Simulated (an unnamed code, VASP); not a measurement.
# Sn8Te7Se (SnTe0.9Se0.1, rock salt) in two plane-wave programs, part 2 of 2

Aim: how closely do two programs agree when they are given the same cell, functional and k mesh? The cell is invented: As first built, before any earlier steps moved the atoms or strained the cell (in the runner's words): 1x2x2 conventional cells of the SnTe type (32 atoms: 2 Se, 16 Sn, 14 Te); Te/Se share their sites, the best of 600 random draws by like-pair counts in two shells; start lattice by linear mixing of the end members' cells; atoms moved at random by 0.02 A. It may not be a known or stable phase. Of the first pair: The structure shown is the start of the unnamed-code relaxation below; VASP solves that cell, so the two are compared at the walk's first step.

VASP 6.6.1 and the unnamed code.

So far: The structure; the unnamed code: relaxation, PBE with D3(BJ).

## 3. VASP: single point, PBE with D3(BJ), start cell, pair 1

Level of this step: PBE with D3(BJ); plane waves and PAW (Se, Sn_d, Te); invented cell (VASP).

The same cell, functional, mesh and smearing now go to VASP, with its own data sets.

Lines of VASP's logs that name or quote its potential files are left out.

Input file INCAR:

```
SYSTEM = Sn8Te7Se
PREC = Accurate
ENCUT = 400
EDIFF = 1E-06
NELM = 120
ISMEAR = 1
SIGMA = 0.15
LREAL = Auto
ALGO = Normal
GGA = PE
IVDW = 12
NBANDS = 188
LORBIT = 11
LWAVE = .FALSE.
LCHARG = .FALSE.
ISIF = 2
ISYM = 0
LASPH = .TRUE.
GGA_COMPAT = .FALSE.
EFERMI = MIDGAP
KPAR = 4
```

Input file POSCAR:

```
Sn8Te7Se
1.0
    6.4208300000     -0.0487700000      0.0535400000
   -0.0975500000     12.8007700000     -0.0865300000
    0.1070900000     -0.0865300000     12.8189100000
Se Sn Te
2 16 14
Direct
    0.4741441362      0.0062523068      0.4912785358
    0.9813887518      0.7569271966      0.4921832946
    0.0087651978      0.9962504935      0.0028423841
    0.0061865895      0.2477519821      0.2544137332
    0.5007552677      0.9983516758      0.2663625015
    0.5076661630      0.2464385234      0.0028195751
    0.0301531259      0.9872263500      0.5014084893
    0.0092092838      0.2460015449      0.7541899778
    0.5100766386      0.9959239718      0.7548510597
    0.5019529290      0.2342081997      0.5023119341
    0.0088331059      0.4969390833      0.0043004604
    0.0035313246      0.7477391001      0.2676992659
    0.5081058669      0.4977068486      0.2548315407
    0.5096274859      0.7469633369      0.0040603516
    0.0106917170      0.4975672852      0.5041366280
    0.0112293774      0.7459384896      0.7551067007
    0.5099931338      0.4958020999      0.7543774567
    0.5376534786      0.7486606678      0.5028505263
    0.4910484039      0.0037610224      0.9938235552
    0.4895624866      0.2547022742      0.2451088441
    0.9870665427      0.0044472494      0.2460300663
    0.9908957099      0.2538874666      0.9953667142
    0.4915555113      0.2525634484      0.7446371363
    0.9952232097      0.0024923133      0.7450189922
    0.9883237364      0.2545066014      0.4955497467
    0.4915270249      0.5038711820      0.9958088181
    0.4885082542      0.7550136084      0.2476713383
    0.9908267115      0.5046613607      0.2465201398
    0.9916697829      0.7536733355      0.9942827708
    0.4952425590      0.5062878762      0.4960323306
    0.4968483105      0.7527306656      0.7465714734
    0.9934561450      0.5026280321      0.7462727144
```

Input file KPOINTS:

```
Points of the shifted mesh
16
Reciprocal
 0.1250000000  0.2500000000  0.2500000000 1
 0.1250000000  0.2500000000  0.7500000000 1
 0.1250000000  0.7500000000  0.2500000000 1
 0.1250000000  0.7500000000  0.7500000000 1
 0.3750000000  0.2500000000  0.2500000000 1
 0.3750000000  0.2500000000  0.7500000000 1
 0.3750000000  0.7500000000  0.2500000000 1
 0.3750000000  0.7500000000  0.7500000000 1
 0.6250000000  0.2500000000  0.2500000000 1
 0.6250000000  0.2500000000  0.7500000000 1
 0.6250000000  0.7500000000  0.2500000000 1
 0.6250000000  0.7500000000  0.7500000000 1
 0.8750000000  0.2500000000  0.2500000000 1
 0.8750000000  0.2500000000  0.7500000000 1
 0.8750000000  0.7500000000  0.2500000000 1
 0.8750000000  0.7500000000  0.7500000000 1
```

Potentials, in the order of the species: Se, Sn_d and Te (PBE family, release 64).

The run is started by

```sh
$ mpirun -np 4 vasp_std
```

Numbers of over 12 decimals in the logs are rounded to 6 here.

Log:

```text
[banner, memory and clock lines left out]
running    4 mpi-ranks, on    1 nodes
[...]
LDA part: xc-table for (Slater+PW92), standard interpolation
 POSCAR, INCAR and KPOINTS ok, starting setup
[...]
entering main loop
       N       E                     dE             d eps       ncg     rms          rms(c)
DAV:   1     0.353317373076E+04    0.35332E+04   -0.11620E+05  6048   0.171E+03
DAV:   2     0.564594186133E+03   -0.29686E+04   -0.29109E+04  6016   0.490E+02
DAV:   3    -0.533095755112E+02   -0.61790E+03   -0.58414E+03  6740   0.203E+02
DAV:   4    -0.120037563951E+03   -0.66728E+02   -0.64291E+02  6960   0.618E+01
[...]
DAV:  15    -0.122289750018E+03    0.73666E-05   -0.28980E-05  5712   0.139E-02    0.157E-02
DAV:  16    -0.122289750784E+03   -0.76638E-06   -0.18524E-05  5840   0.869E-03    0.133E-02
DAV:  17    -0.122289751269E+03   -0.48512E-06   -0.19512E-06  4648   0.296E-03
   1 F= -.13413669E+03 E0= -.13414132E+03  d E =0.138738E-01
```

From OUTCAR (step 3):

```text
 Edisp (eV)  -11.84694

  Total      -9.95385    -9.38873    -9.25210    -0.09421    -0.05145     0.04546
  in kB     -15.13904   -14.27953   -14.07173    -0.14328    -0.07826     0.06915
  external pressure =      -14.50 kB  Pullay stress =        0.00 kB

 POSITION                                       TOTAL-FORCE (eV/Angst)
 -----------------------------------------------------------------------------------
      3.09640      0.01440      6.32250         0.026101      0.083650     -0.012739
      6.28020      9.59880      6.29630         0.053296     -0.082341     -0.003975
     -0.04060     12.75210     -0.04930        -0.000088      0.001141      0.003993
      0.04280      3.14910      3.24020         0.001908      0.006437     -0.004253
      3.14640     12.73220      3.35490         0.012814      0.001805     -0.020866
      3.23590      3.12960      0.04200         0.001745      0.000075      0.001762
      0.15100     12.59240      6.34370        -0.014441      0.005765      0.037013
      0.11590      3.08330      9.64710         0.001407      0.003657      0.009705
      3.25880     12.65840      9.61750         0.011762     -0.001415      0.010248
      3.25390      2.93010      6.44570         0.009915      0.011210      0.007994
      0.00870      6.36040      0.01260         0.002150     -0.001185      0.001873
     -0.02160      9.54830      3.36710         0.012655     -0.013818     -0.028481
      3.24120      6.32420      3.25080         0.002989     -0.010681     -0.003255
      3.19980      9.53650      0.01470         0.001668     -0.005406      0.004113
[...]
-----------------------------------------------------------------------------------
    total drift:                               -0.043673      0.015814     -0.031355

  FREE ENERGIE OF THE ION-ELECTRON SYSTEM (eV)
  ---------------------------------------------------
  free  energy   TOTEN  =      -134.1366934214 eV

  energy  without entropy=     -134.1505671722  energy(sigma->0) =     -134.14131801

[... 3 further parts left out ...]
[key lines of the parts left out:]
E-fermi :   5.7844
```

Methfessel-Paxton smearing is not meant for a cell with a gap.

## 4. Comparison

Known differences besides the potentials themselves: the data sets hold 480 valence electrons in the unnamed code (on its default PAW (the set named soft_2) files) and 320 in VASP; the cutoff is 420 eV in the unnamed code and 400 eV in VASP (PREC = Accurate, projectors in real space). Total energies have different zeros and are not compared.

Forces on 8 of the 32 atoms, those with the largest forces and the largest differences (eV/Å; atoms numbered as in POSCAR):

| atom | unnamed code x, y, z | VASP x, y, z |
| --- | --- | --- |
| Se1 | 0.021, 0.093, -0.016 | 0.026, 0.084, -0.013 |
| Se2 | 0.045, -0.072, -0.016 | 0.053, -0.082, -0.004 |
| Te21 | -0.017, 0.026, -0.122 | -0.019, 0.021, -0.117 |
| Te24 | -0.013, 0.040, 0.097 | -0.015, 0.039, 0.093 |
| Te27 | -0.021, -0.003, -0.152 | -0.024, -0.007, -0.150 |
| Te30 | -0.017, -0.106, -0.007 | -0.017, -0.107, -0.005 |
| Te31 | -0.015, -0.021, 0.127 | -0.014, -0.018, 0.122 |
| Te32 | -0.006, -0.019, 0.029 | -0.010, -0.008, 0.022 |

The forces differ by 3.7 meV/Å r.m.s., which is 10.9 % of the r.m.s. force of 0.034 eV/Å (both taken over all components).

## 5. The unnamed code: relaxation, PBE with D3(BJ)

This run makes the geometry at which the two programs are then compared. The cell compared in this pair holds 996.24 Å³, against 1053.42 Å³ for the pair before.

The structure compared here is the end of the unnamed-code relaxation.

This is the run of step 2 again, met here at its other cell.

## 6. VASP: single point, PBE with D3(BJ), relaxed cell, pair 2

The same cell, functional, mesh and smearing now go to VASP, with its own data sets.

INCAR: that of step 3 with these lines changed.

```diff
@@ -2,3 +2,3 @@
 PREC = Accurate
-ENCUT = 400
+ENCUT = 500
 EDIFF = 1E-06
```

Input file POSCAR:

```
Sn8Te7Se
1.0
    6.3060060000     -0.0043350000      0.0160240000
   -0.0091800000     12.5644260000     -0.0057890000
    0.0323360000     -0.0055640000     12.5738450000
Se Sn Te
2 16 14
Direct
    0.4842900000      0.0016200000      0.4966000000
    0.9855300000      0.7497100000      0.4967700000
    0.0056200000      0.9996000000      0.0014400000
    0.0022600000      0.2502000000      0.2518600000
    0.5015200000      0.0001400000      0.2624400000
    0.5034100000      0.2489800000      0.0010100000
    0.0307300000      0.9937300000      0.5012400000
    0.0035900000      0.2501200000      0.7515500000
    0.5053000000      0.9996400000      0.7494500000
    0.5050400000      0.2398700000      0.5009500000
    0.0038200000      0.5005000000      0.0012500000
    0.0021400000      0.7494600000      0.2627100000
    0.5027900000      0.4993700000      0.2519300000
    0.5060600000      0.7497900000      0.0016600000
    0.0065100000      0.5073500000      0.5012100000
    0.0057900000      0.7494000000      0.7496100000
    0.5040100000      0.4989300000      0.7516400000
    0.5318100000      0.7537200000      0.5014200000
    0.4948700000      0.0003100000      0.9975300000
    0.4930400000      0.2504700000      0.2479500000
    0.9920800000      0.0003300000      0.2482700000
    0.9942600000      0.2505800000      0.9981600000
    0.4943800000      0.2502000000      0.7479600000
    0.9961100000      0.0003500000      0.7482100000
    0.9940300000      0.2501400000      0.4982800000
    0.4945500000      0.5001900000      0.9982400000
    0.4926200000      0.7506700000      0.2485000000
    0.9935600000      0.5005900000      0.2481200000
    0.9952800000      0.7504200000      0.9977300000
    0.4952200000      0.5009000000      0.4983300000
    0.4966400000      0.7502000000      0.7485100000
    0.9949000000      0.5003600000      0.7481700000
```

KPOINTS is that of step 3.

The run is started by

```sh
$ mpirun -np 4 vasp_std
```

Log:

```text
[... set-up lines as in an earlier step ...]
 entering main loop
       N       E                     dE             d eps       ncg     rms          rms(c)
DAV:   1     0.403803107779E+04    0.40380E+04   -0.12914E+05  6016   0.200E+03
DAV:   2     0.703723645354E+03   -0.33343E+04   -0.32720E+04  6016   0.588E+02
DAV:   3    -0.342212017626E+02   -0.73794E+03   -0.70017E+03  6696   0.226E+02
DAV:   4    -0.118419010654E+03   -0.84198E+02   -0.80424E+02  7056   0.694E+01
[...]
DAV:  14    -0.121963383051E+03   -0.29100E-05   -0.81219E-05  6992   0.210E-02    0.112E-02
DAV:  15    -0.121963385735E+03   -0.26836E-05   -0.14324E-05  5768   0.125E-02    0.792E-03
DAV:  16    -0.121963385724E+03    0.10827E-07   -0.13111E-06  4176   0.375E-03
   1 F= -.13445575E+03 E0= -.13446046E+03  d E =0.141196E-01
```

OUTCAR, selected parts (step 6):

```text
 Edisp (eV)  -12.49236

  Total      -0.10614    -0.06023     0.00920    -0.01984    -0.00463     0.10331
  in kB      -0.17070    -0.09686     0.01480    -0.03190    -0.00745     0.16614
  external pressure =       -0.08 kB  Pullay stress =        0.00 kB

 POSITION                                       TOTAL-FORCE (eV/Angst)
 -----------------------------------------------------------------------------------
      3.06998      0.01549      6.25192         0.009042     -0.015564      0.009501
      6.22394      9.41264      6.25776         0.009569      0.008730      0.008637
      0.02631     12.55937      0.01241        -0.000125     -0.001401      0.001927
      0.02010      3.14221      3.16544        -0.006974     -0.000774     -0.000840
      3.17107     -0.00188      3.30792        -0.001013     -0.004701     -0.001927
      3.17225      3.12610      0.01932        -0.004688     -0.000659      0.002213
      0.20087     12.48272      6.29725        -0.001771     -0.001553      0.001752
      0.04464      3.13842      9.44848        -0.002862     -0.000383     -0.004320
      3.20148     12.55354      9.42578         0.002355      0.001017     -0.000701
      3.19878      3.00885      6.30557        -0.003665      0.002846      0.001309
      0.01953      6.28847      0.01288        -0.002541     -0.004406     -0.002660
      0.01511      9.41506      3.29897        -0.001365      0.000140     -0.000993
      3.17416      6.27072      3.17289        -0.000893     -0.002540     -0.000326
      3.18439      9.41848      0.02464         0.000340     -0.000879     -0.001344
[...]
-----------------------------------------------------------------------------------
    total drift:                               -0.112976      0.025377     -0.110310

  FREE ENERGIE OF THE ION-ELECTRON SYSTEM (eV)
  ---------------------------------------------------
  free  energy   TOTEN  =      -134.4557485455 eV

  energy  without entropy=     -134.4698681209  energy(sigma->0) =     -134.46045507

[... 1 part as in an earlier step ...]

[... 2 further parts left out ...]
[key lines of the parts left out:]
E-fermi :   6.5138
```

The run ends at a pressure of -0.01 GPa, with forces up to 0.020 eV/Å.

## 7. Comparison

What differs besides the data sets and the points named for the pairs above, as far as they apply: the data sets hold 480 valence electrons in the unnamed code (on its default PAW (the set named soft_2) files) and 320 in VASP; the cutoff is 420 eV in the unnamed code and 500 eV in VASP (PREC = Accurate, projectors in real space); the unnamed code's pressure holds a Pulay correction, VASP's none. Total energies have different zeros and are not compared.

The two programs side by side:

| quantity | unnamed code | VASP | difference |
| --- | --- | --- | --- |
| pressure (GPa) | 0.00 | -0.01 | +0.01 |
| gap on the k mesh (eV) | 0.757 | 0.755 | +0.002 |

The largest component of a force difference here is 10 meV/Å. A gap on the mesh is an upper bound, since the band edges may lie between its points.

## 8. Outcome

```
r.m.s. force difference (single point, PBE with D3(BJ), start cell, pair 1)           : 3.7 meV/Å
difference in gap on the k mesh (single point, PBE with D3(BJ), relaxed cell, pair 2) : 0.0019 eV
```

**Reading.** The r.m.s. force difference is 3.7 meV/Å (single point, PBE with D3(BJ), start cell, pair 1), within the 12 meV/Å picked in this series as the mark of a large difference. The data sets hold unlike numbers of valence electrons (480 in the unnamed code and 320 in VASP), so part of the differences may come from the potentials. How closely two codes agree says nothing of how well the functional describes the real material.

[Lines on the potential files, build, host, timing and source positions are cut from VASP's logs without a mark.]

[Logs are printed without paths, hosts, clocks, repeated set-up lines and the standing remarks that a program may print on its own settings, such as how far it seeks lower states.]

[Hosts, paths, dates, database ids (printed as entryN), source tags and the programs' standing remarks are cut or masked in the printed files.]

[VASP runs that did not converge can be left out without a line of their own.]
